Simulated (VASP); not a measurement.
# La2Ni2I (P-6m2) in VASP: a series of runs

The runs below take La2Ni2I through single point, relaxation of cell and atoms, with PBEsol.

All numbers are computed with VASP 6.6.1; they aren't measurements. Logs are shortened: lines on timing, memory, paths and dates and some standing lists are left out, and cuts for length are marked.

## (1) The cell of the first run

The structure is hexagonal, space group P-6m2 (No. 187). Conventional cell: a = 4.063 Å, b = 4.063 Å, c = 8.700 Å, α = 90.00°, β = 90.00°, γ = 120.00°. I (site symmetry -6m2) has 6 La at 3.44 Å and 6 I at 4.06 Å and 2 Ni at 4.35 Å within 4.5 Å. La (site symmetry 3m) has 6 Ni at 2.98 Å and 3 I at 3.44 Å and 1 La at 3.67 Å within 3.9 Å. Within 3.1 Å of Ni (site symmetry -6m2) lie 3 Ni at 2.35 Å and 6 La at 2.98 Å. Within 3.1 Å of Ni (site symmetry -6m2) lie 3 Ni at 2.35 Å and 6 La at 2.98 Å.

## (2) Single point, PBEsol

Input file INCAR:

```
PREC = Accurate ; ENCUT = 520
EDIFF = 1E-6 ; ISMEAR = 0
SIGMA = 0.05 ; LREAL = F
LASPH = T ; NELM = 80
ALGO = Normal ; ISIF = 2
LWAVE = F ; LCHARG = T
GGA = PS ; LELF = T
LVHAR = T ; NBANDS = 32
```

Input file KPOINTS:

```
regular mesh
0
Gamma
  9 9 4
```

Input file POSCAR:

```
La2Ni2I
1.0
    4.0631590054      0.0000000028      0.0000000000
   -2.0315795051      3.5187989169      0.0000000000
    0.0000000000      0.0000000000      8.6995399837
I La Ni
1 2 2
Direct
    0.6666666667      0.3333333333      0.5000000000
    0.0000000000      0.0000000000      0.2109438677
    0.0000000000      0.0000000000      0.7890561323
    0.3333333333      0.6666666667      0.0000000000
    0.6666666667      0.3333333333      0.0000000000
```

Potentials or basis: VASP PAW PBE potentials, release 64 (I, La, Ni).

Launch:

```bash
$ cat potpaw_PBE.64/I/POTCAR potpaw_PBE.64/La/POTCAR potpaw_PBE.64/Ni/POTCAR > POTCAR
$ mpirun -np 1 vasp_std > vasp.out
```

OUTCAR:

```text
PREC = Accurate
   ENCUT = 520
   EDIFF = 1E-6
   ISMEAR = 0
   LREAL = F
   LASPH = T
   NELM = 80
   ISIF = 2
   GGA = PS

 ion  position               nearest neighbor table
   1  0.667  0.333  0.500-   2 3.44   3 3.44   2 3.44   3 3.44   2 3.44   3 3.44
   2  0.000  0.000  0.211-   4 2.98   5 2.98   4 2.98   5 2.98   5 2.98   4 2.98   1 3.44   1 3.44
                             1 3.44   3 3.67
   3  0.000  0.000  0.789-   4 2.98   5 2.98   4 2.98   5 2.98   5 2.98   4 2.98   1 3.44   1 3.44
                             1 3.44   2 3.67
   4  0.333  0.667  0.000-   5 2.35   5 2.35   5 2.35   2 2.98   3 2.98   3 2.98   2 2.98   3 2.98
                             2 2.98
   5  0.667  0.333  0.000-   4 2.35   4 2.35   4 2.35   2 2.98   3 2.98   2 2.98   3 2.98   2 2.98
                             3 2.98

  LATTYP: Found a hexagonal cell.
 ALAT       =     4.0631590054
 C/A-ratio  =     2.1410779081

  Lattice vectors:

 A1 = (   4.0631590054,   0.0000000028,   0.0000000000)
 A2 = (  -2.0315795051,   3.5187989169,   0.0000000000)
 A3 = (   0.0000000000,   0.0000000000,   8.6995399837)

Analysis of symmetry for initial positions (statically):
=====================================================================
 Subroutine PRICEL returns:
 Original cell was already a primitive cell.

 Routine SETGRP: Setting up the symmetry group for a
 hexagonal supercell.

 Subroutine GETGRP returns: Found 12 space group operations
 (whereof 12 operations were pure point group operations)
 out of a pool of 24 trial point group operations.

The static configuration has the point symmetry D_3h.

Analysis of symmetry for dynamics (positions and initial velocities):
=====================================================================
 Subroutine PRICEL returns:
 Original cell was already a primitive cell.

 Routine SETGRP: Setting up the symmetry group for a
 hexagonal supercell.

 Subroutine GETGRP returns: Found 12 space group operations
 (whereof 12 operations were pure point group operations)
 out of a pool of 24 trial point group operations.

The dynamic configuration has the point symmetry D_3h.

 Subroutine INISYM returns: Found 12 space group operations
 (whereof 12 operations are pure point group operations),
 and found     1 'primitive' translations

----------------------------------------------------------------------------------------

                                     Primitive cell

  volume of cell :     124.3811

  direct lattice vectors                    reciprocal lattice vectors
     4.063159005  0.000000003  0.000000000     0.246113922  0.142093939  0.000000000
    -2.031579505  3.518798917  0.000000000    -0.000000000  0.284187879  0.000000000
     0.000000000  0.000000000  8.699539984     0.000000000  0.000000000  0.114948607

  length of vectors
     4.063159005  4.063159005  8.699539984     0.284187879  0.284187879  0.114948607

  position of ions in fractional coordinates (direct lattice)
     0.666666667  0.333333333  0.500000000
     0.000000000  0.000000000  0.210943868
     0.000000000  0.000000000  0.789056132
     0.333333333  0.666666667  0.000000000
     0.666666667  0.333333333  0.000000000

  ion indices of the primitive-cell ions
   primitive index   ion index
                 1           1
                 2           2
                 3           3
                 4           4
                 5           5

----------------------------------------------------------------------------------------

 KPOINTS: regular mesh

Automatic generation of k-mesh.
 Grid dimensions read from file:
 generate k-points for:    9    9    4

 Generating k-lattice:

  Cartesian coordinates                     Fractional coordinates (reciprocal lattice)
     0.027345991  0.015788215  0.000000000     0.111111111  0.000000000  0.000000000
    -0.000000000  0.031576431  0.000000000     0.000000000  0.111111111  0.000000000
     0.000000000  0.000000000  0.028737152     0.000000000  0.000000000  0.250000000

  Length of vectors
     0.031576431  0.031576431  0.028737152

  Shift w.r.t. Gamma in fractional coordinates (k-lattice)
     0.000000000  0.000000000  0.000000000

 Subroutine IBZKPT returns following result:
 ===========================================

 Found     36 irreducible k-points:

 Following reciprocal coordinates:
            Coordinates               Weight
  0.000000  0.000000  0.000000      1.000000
  0.111111 -0.000000  0.000000      6.000000
  0.222222  0.000000  0.000000      6.000000
  0.333333  0.000000  0.000000      6.000000
  0.444444  0.000000  0.000000      6.000000
  0.111111  0.111111  0.000000      6.000000
[... 16 lines left out ...]
  0.333333  0.222222  0.250000     24.000000
  0.333333  0.333333  0.250000      4.000000
 [... further k-points ...]
   k-points           NKPTS =     36   k-points in BZ     NKDIM =     36   number of bands    NBANDS=     32
[... 34 lines left out ...]
   IALGO  =     38    algorithm
   IMIX   =      4    mixing-type and parameters
     AMIX     =   0.40;   BMIX     =  1.00
     AMIX_MAG =   1.60;   BMIX_MAG =  1.00
  volume/ion in A,a.u.               =      24.88       167.87
  Fermi-wavevector in a.u.,A,eV,Ry     =   1.200113  2.267884 19.596067  1.440270
  Thomas-Fermi vector in A             =   2.335957
   LORBIT       =      0    0 simple, 1 ext, 2 COOP (PROOUT), +10 PAW based schemes
   GGA     = PS    functional components
   LHFCALC =     F    Hartree Fock is set to
   AEXX    =    0.0000 exact exchange contribution
   IVDW    =     0    specifies the selected vdW correction
   LEPSILON=     F    determine dielectric tensor
   LRPA    =     F    only Hartree local field effects (RPA)
 non-spin polarized calculation
 Gauss-broadening in eV      SIGMA  =   0.05
  energy-cutoff  :      520.00
  volume of cell :      124.38
 maximum number of plane-waves:      3375
 NGX is ok and might be reduce to    30
   NGX = 15   NGY = 15   NGZ = 33

 number of electron      48.9999966 magnetization

 Free energy of the ion-electron system (eV)
  ---------------------------------------------------
  ext. energy  EPLUGINS =         0.00000000
  ---------------------------------------------------
  free energy    TOTEN  =       -28.34206688 eV

  energy without entropy =      -28.33918447  energy(sigma->0) =      -28.34062568

 E-fermi :   8.4468     XC(G=0): -10.3645

 val. band max:        8.4388135243   @ k =   0.3333   0.3333   0.2500
 cond. band min:       8.4541044860   @ k =   0.4444   0.1111   0.5000
 fundamental gap:      0.0152909616
 Fermi energy:         8.4467897904

 k-point     1 :       0.0000    0.0000    0.0000
  band No.  band energies     occupation
      1     -24.3371      2.00000
      2     -24.2902      2.00000
      3      -8.7123      2.00000
      4      -7.9599      2.00000
      5      -7.8148      2.00000
      6      -7.8148      2.00000
[... 24 lines left out ...]
     31      10.0597      0.00000
     32      10.2555      0.00000

 k-point     2 :       0.1111   -0.0000    0.0000
  band No.  band energies     occupation
      1     -24.3306      2.00000
      2     -24.2841      2.00000
      3      -8.6780      2.00000
      4      -7.9496      2.00000
      5      -7.9086      2.00000
      6      -7.8312      2.00000
[... 24 lines left out ...]
     31      10.2773      0.00000
     32      10.2914      0.00000

 k-point     3 :       0.2222    0.0000    0.0000
  band No.  band energies     occupation
      1     -24.3138      2.00000
      2     -24.2689      2.00000
      3      -8.5896      2.00000
      4      -8.1266      2.00000
      5      -8.0110      2.00000
      6      -7.9183      2.00000
[... 24 lines left out ...]
     31      10.3115      0.00000
     32      10.3672      0.00000

 k-point     4 :       0.3333    0.0000    0.0000
  band No.  band energies     occupation
      1     -24.2947      2.00000
      2     -24.2514      2.00000
      3      -8.4926      2.00000
      4      -8.3437      2.00000
      5      -8.2040      2.00000
      6      -7.9185      2.00000
[... 654 lines left out ...]
     31      10.3336      0.00000
     32      10.4124      0.00000

 k-point    23 :       0.3333    0.2222    0.2500
  band No.  band energies     occupation
      1     -24.2761      2.00000
      2     -24.2354      2.00000
      3      -8.3967      2.00000
      4      -8.3496      2.00000
      5      -8.2800      2.00000
      6      -8.1196      2.00000
[... 24 lines left out ...]
     31      10.3289      0.00000
     32      10.3583      0.00000

 k-point    24 :       0.3333    0.3333    0.2500
  band No.  band energies     occupation
      1     -24.2728      2.00000
      2     -24.2324      2.00000
      3      -8.3380      2.00000
      4      -8.3235      2.00000
      5      -8.2440      2.00000
      6      -8.2099      2.00000
[... 24 lines left out ...]
     31      10.1805      0.00000
     32      10.2952      0.00000

 [... further k-points ...]
[... 5 lines left out ...]
  --------------------------------------------------------------------------------------
  -------------------------------------------------------------------------------------
  Total       -0.0034865     -0.0034865     -0.0497379     -0.0000000      0.0000000     -0.0000000
  in kB       -0.0449103     -0.0449103     -0.6406832     -0.0000000      0.0000000     -0.0000000
  external PRESSURE =      -0.2435013 kB  Pullay stress =       0.0000000 kB

 VOLUME and BASIS-vectors are now :
 -----------------------------------------------------------------------------
  energy-cutoff  :      520.00
  volume of cell :      124.38
      direct lattice vectors                 reciprocal lattice vectors
     4.063159005  0.000000003  0.000000000     0.246113922  0.142093939  0.000000000
    -2.031579505  3.518798917  0.000000000    -0.000000000  0.284187879  0.000000000
     0.000000000  0.000000000  8.699539984     0.000000000  0.000000000  0.114948607

 POSITION                                       TOTAL-FORCE (eV/Angst)
 -----------------------------------------------------------------------------------
      2.03158      1.17293      4.34977        -0.000000      0.000000      0.000000
      0.00000      0.00000      1.83511         0.000000     -0.000000     -0.006312
      0.00000      0.00000      6.86443         0.000000     -0.000000      0.006312
     -0.00000      2.34587      0.00000         0.000000     -0.000000      0.000000
      2.03158      1.17293      0.00000         0.000000     -0.000000      0.000000
 -----------------------------------------------------------------------------------
    total drift:                               -0.000000      0.000000      0.000000

  FREE ENERGIE OF THE ION-ELECTRON SYSTEM (eV)
  ---------------------------------------------------
  free  energy   TOTEN  =       -28.3420668817 eV

  energy  without entropy=      -28.3391844689  energy(sigma->0) =      -28.34062568
```

Run time: 3.7 min. Hardware: 1 thread of Intel Xeon 6975P-C (Granite Rapids), shared host; peak memory 0.33 GiB.

What came out:

```yaml
Free_energy: -28.3421 eV
Pressure: 0.0 GPa
Largest_force: 0.006 eV/Å
Band_gap_on_the_k_mesh: zero (an odd number of electrons rules out a gap without spin polarisation)
```

Forces on the atoms (eV/Å):
```
I    0.000  0.000  0.000
La   0.000  0.000 -0.006
La   0.000  0.000  0.006
Ni   0.000  0.000  0.000
Ni   0.000  0.000  0.000
```

Caveat: the PAW data sets were made with another functional, which shifts forces and pressure a little; spin-orbit coupling is left out, which moves the levels of the heavy elements; the run has no spin polarisation.

## (3) Relaxation of cell and atoms, PBEsol

This run uses another cell than the first one, of 26.33 Å³/atom.

Input file INCAR:

```
SYSTEM = La2Ni2I
ALGO = Normal ; EDIFF = 1E-6
EDIFFG = -0.005 ; ENCUT = 600
GGA = PS ; IBRION = 2
ISIF = 3 ; ISMEAR = 0
LASPH = .True. ; LCHARG = .False.
LREAL = .False. ; LWAVE = .False.
NELM = 60 ; NSW = 100
PREC = Accurate ; SIGMA = 0.05
```

Input file KPOINTS:

```
k-points
0
Gamma
  9 9 4
  0 0 0
```

Input file POSCAR:

```
La2Ni2I
1.0
    4.1359195700      0.0000000000      0.0000000000
   -2.0679597900      3.5818114200      0.0000000000
    0.0000000000      0.0000000000      8.8883518900
I La Ni
1 2 2
Direct
    0.6666666667      0.3333333333      0.5000000000
    0.0000000000      0.0000000000      0.2076934400
    0.0000000000      0.0000000000      0.7923065600
    0.3333333333      0.6666666667      0.0000000000
    0.6666666667      0.3333333333      0.0000000000
```

Potentials or basis: VASP PAW PBE potentials, release 64 (I, La, Ni).

Launch:

```bash
$ cat potpaw_PBE.64/I/POTCAR potpaw_PBE.64/La/POTCAR potpaw_PBE.64/Ni/POTCAR > POTCAR
$ mpirun -np 1 vasp_std > vasp.out
```

It took 21 min on 1 thread of Intel Xeon 6975P-C (Granite Rapids), shared host; peak memory 0.47 GiB.

Results (log left out):

```
Free energy                           : -28.3428 eV
Relaxed volume                        : 24.88 Å³/atom
Relaxed cell                          : a = 4.064 Å, b = 4.064 Å, c = 8.695 Å, α = 90.00°, β = 90.00°, γ = 120.00°
Space group after relaxing (to 0.1 Å) : P-6m2 (No. 187)
Energy gained by relaxing             : 14.6 meV/atom
Ionic steps                           : 14
Pressure after relaxing               : 0.0 GPa
Band gap on the k mesh                : zero (an odd number of electrons rules out a gap without spin polarisation)
```

Forces in eV/Å, atoms in the order of the input:
```
I    0.000  0.000  0.000
La   0.000  0.000 -0.003
La   0.000  0.000  0.003
Ni   0.000  0.000  0.000
Ni   0.000  0.000  0.000
```

The path:
| step | energy change (eV) | largest force (eV/Å) | pressure (GPa) | volume (Å³) |
| --- | --- | --- | --- | --- |
| 1 | 0.0000 | 0.0848 | -3.12 | 131.67 |
| 2 | -0.0462 | 0.4552 | 1.89 | 122.15 |
| 3 | -0.0649 | 0.2623 | -0.02 | 125.33 |
| 4 | -0.0698 | 0.1548 | -0.02 | 124.93 |
| 5 | -0.0725 | 0.0055 | 0.03 | 124.35 |
| 6 | -0.0731 | 0.0001 | -0.01 | 124.39 |
| 7 | -0.0731 | 0.0075 | -0.10 | 124.41 |
| 8 | -0.0731 | 0.0037 | -0.04 | 124.41 |
| 9 | -0.0731 | 0.0061 | 0.12 | 124.41 |
| 10 | -0.0731 | 0.0026 | -0.09 | 124.41 |
| 11 | -0.0730 | 0.0138 | 0.11 | 124.07 |
| 12 | -0.0731 | 0.0005 | 0.12 | 124.32 |
| 13 | -0.0731 | 0.0022 | 0.03 | 124.37 |
| 14 | -0.0731 | 0.0029 | 0.00 | 124.38 |

Final structure:
```
CELL_PARAMETERS angstrom
4.06419 0.00000 0.00000
-2.03209 3.51969 0.00000
0.00000 0.00000 8.69499
ATOMIC_POSITIONS crystal
I 0.66667 0.33333 0.50000
La 0.00000 0.00000 0.21094
La 0.00000 0.00000 0.78906
Ni 0.33333 0.66667 0.00000
Ni 0.66667 0.33333 0.00000
```

Levels at points of the mesh, in eV from the Fermi level:
| k point | band 20 | band 21 | band 22 | band 23 | band 24 | band 25 | band 26 | band 27 | band 28 | band 29 |
| --- | --- | --- | --- | --- | --- | --- | --- | --- | --- | --- |
| (0.00, 0.00, 0.00) | -2.13 | -1.34 | -1.20 | -1.20 | -1.12 | 0.38 | 0.95 | 0.95 | 1.61 | 1.61 |
| (0.00, 0.00, 0.50) | -2.15 | -2.15 | -1.33 | -1.19 | -1.19 | 0.75 | 0.75 | 1.03 | 1.16 | 1.66 |

Caveat: the PAW data sets were made with another functional, which shifts forces and pressure a little; spin-orbit coupling is left out, which moves the levels of the heavy elements; the run has no spin polarisation.

## (4) Single point, PBEsol

Input file INCAR:

```
SYSTEM = La2Ni2I
ALGO = Normal ; EDIFF = 1E-7
ENCUT = 520 ; GGA = PS
ISIF = 2 ; ISMEAR = 0
LASPH = .True. ; LCHARG = .False.
LREAL = Auto ; LWAVE = .False.
NBANDS = 114 ; NELM = 100
PREC = Accurate ; SIGMA = 0.05
```

Input file KPOINTS:

```
k-points
0
Gamma
  3 3 3
  0 0 0
```

Input file POSCAR:

```
La2Ni2I
1.0
    4.0631590103     -7.0375978337      0.0000000000
   -8.1263180108     -0.0000000057      0.0000000000
    0.0000000000      0.0000000000     -8.6995399837
I La Ni
4 8 8
Direct
    0.3333333333      0.1666666667      0.5000000000
    0.8333333333      0.1666666667      0.5000000000
    0.3333333333      0.6666666667      0.5000000000
    0.8333333333      0.6666666667      0.5000000000
    0.0000000000      0.0000000000      0.7890561323
    0.5000000000      0.0000000000      0.7890561323
    0.0000000000      0.5000000000      0.7890561323
    0.5000000000      0.5000000000      0.7890561323
    0.0000000000      0.0000000000      0.2109438677
    0.5000000000      0.0000000000      0.2109438677
    0.0000000000      0.5000000000      0.2109438677
    0.5000000000      0.5000000000      0.2109438677
    0.1666666667      0.3333333333      0.0000000000
    0.6666666667      0.3333333333      0.0000000000
    0.1666666667      0.8333333333      0.0000000000
    0.6666666667      0.8333333333      0.0000000000
    0.3333333333      0.1666666667      0.0000000000
    0.8333333333      0.1666666667      0.0000000000
    0.3333333333      0.6666666667      0.0000000000
    0.8333333333      0.6666666667      0.0000000000
```

Launch:

```bash
$ cat potpaw_PBE.64/I/POTCAR potpaw_PBE.64/La/POTCAR potpaw_PBE.64/Ni/POTCAR > POTCAR
$ mpirun -np 1 vasp_std > vasp.out
```

Wall time 20 min (1 thread of Intel Xeon 6975P-C (Granite Rapids), shared host); peak memory 0.69 GiB.

The run converged. Its results:

| Quantity | Value |
| --- | --- |
| Free energy | -113.2746 eV |
| Pressure | 0.0 GPa |
| Largest force | 0.130 eV/Å |
| Band gap on the k mesh | zero (bands 98 and 99 overlap by 0.50 eV) |

Forces in eV/Å, atoms in the order of the input:
```
I    0.000  0.000  0.000
I    0.000  0.000  0.000
I    0.000  0.000  0.000
I    0.000  0.000  0.000
La   0.000  0.000  0.130
La   0.000  0.000  0.130
La   0.000  0.000  0.130
La   0.000  0.000  0.130
La   0.000  0.000 -0.130
La   0.000  0.000 -0.130
La   0.000  0.000 -0.130
La   0.000  0.000 -0.130
Ni   0.000  0.000  0.000
Ni   0.000  0.000  0.000
Ni   0.000  0.000  0.000
Ni   0.000  0.000  0.000
Ni   0.000  0.000  0.000
Ni   0.000  0.000  0.000
Ni   0.000  0.000  0.000
Ni   0.000  0.000  0.000
```

Stress tensor (GPa, compression positive):
```
-0.22  0.00  0.00
 0.00 -0.22  0.00
 0.00  0.00  0.37
```

Levels at points of the mesh, in eV from the Fermi level:
```csv
k point,band 94,band 95,band 96,band 97,band 98,band 99,band 100,band 101,band 102,band 103
"(0.00, 0.00, 0.00)",-0.33,-0.33,-0.33,-0.29,-0.29,-0.29,0.46,0.49,0.49,0.49
```

Caveat: the PAW data sets were made with another functional, which shifts forces and pressure a little; spin-orbit coupling is left out, which moves the levels of the heavy elements; the run has no spin polarisation.

## (5) Summary

```csv
task,cell,k mesh,cutoff (eV),gap on the mesh (eV),pressure (GPa),largest force (eV/Å)
single point,"a = 4.063, b = 4.063, c = 8.700 Å, angles 90.0, 90.0, 120.0°, 5 atoms, atomic positions A",9 × 9 × 4,520,none,0.0,0.01
relaxation of cell and atoms,"relaxed from a = 4.136, b = 4.136, c = 8.888 Å, angles 90.0, 90.0, 120.0°, 5 atoms, atomic positions B",9 × 9 × 4,600,none,0.0,-
single point,"a = 8.126, b = 8.126, c = 8.700 Å, angles 90.0, 90.0, 120.0°, 20 atoms, atomic positions C",3 × 3 × 3,520,none,0.0,0.13
```

Alike in all rows: level PBEsol; potentials or basis VASP PAW PBE potentials, release 64 (I, La, Ni); no spin polarisation; smearing gaussian 0.05 eV.

Caveats: the PAW data sets were made with another functional, which shifts forces and pressure a little; spin-orbit coupling is left out, which moves the levels of the heavy elements; the run has no spin polarisation.

Total energies depend on the potentials used, so only differences within one code and one set of settings carry meaning.

The gap in the log of VASP goes by the Fermi energy; the results here count the filled bands.